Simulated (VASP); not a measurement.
A run of VASP 6.6.1:

INCAR

```
SYSTEM = SrTl
  PREC = Accurate
  ENCUT = 520
  EDIFF = 1E-6
  ISMEAR = 0
  SIGMA = 0.1
  LREAL = .False.
  LASPH = .True.
  NELM = 100
  ALGO = Normal
  ISIF = 2
  LWAVE = .False.
  LCHARG = .False.
  GGA = PE
  NBANDS = 18
```

Contents of KPOINTS:

```
regular mesh
0
Gamma
  10 10 10
  0 0 0
```

POSCAR

```
SrTl
1.0
    4.1118858726      0.0000000000      0.0000000000
    0.0000000000      4.1118858726      0.0000000000
    0.0000000000      0.0000000000      4.1118858726
Sr Tl
1 1
Direct
    0.0000000000      0.0000000000      0.0000000000
    0.5000000000      0.5000000000      0.5000000000
```

Potentials or basis: VASP PAW PBE potentials, release 64 (Sr_sv, Tl_d).

Run with:

```bash
$ cat potpaw_PBE.64/Sr_sv/POTCAR potpaw_PBE.64/Tl_d/POTCAR > POTCAR
$ mpirun -np 1 vasp_std > vasp.out
```

Hardware: 1 thread of Intel(R) Xeon(R) Platinum 8488C (Sapphire Rapids) (shared host).

Q: Estimate the wall time of this run.

A: It took 31 s on 1 thread of Intel(R) Xeon(R) Platinum 8488C (Sapphire Rapids), on a shared host, peak memory 0.22 GiB. Counts: scf iterations 12, k points 56.
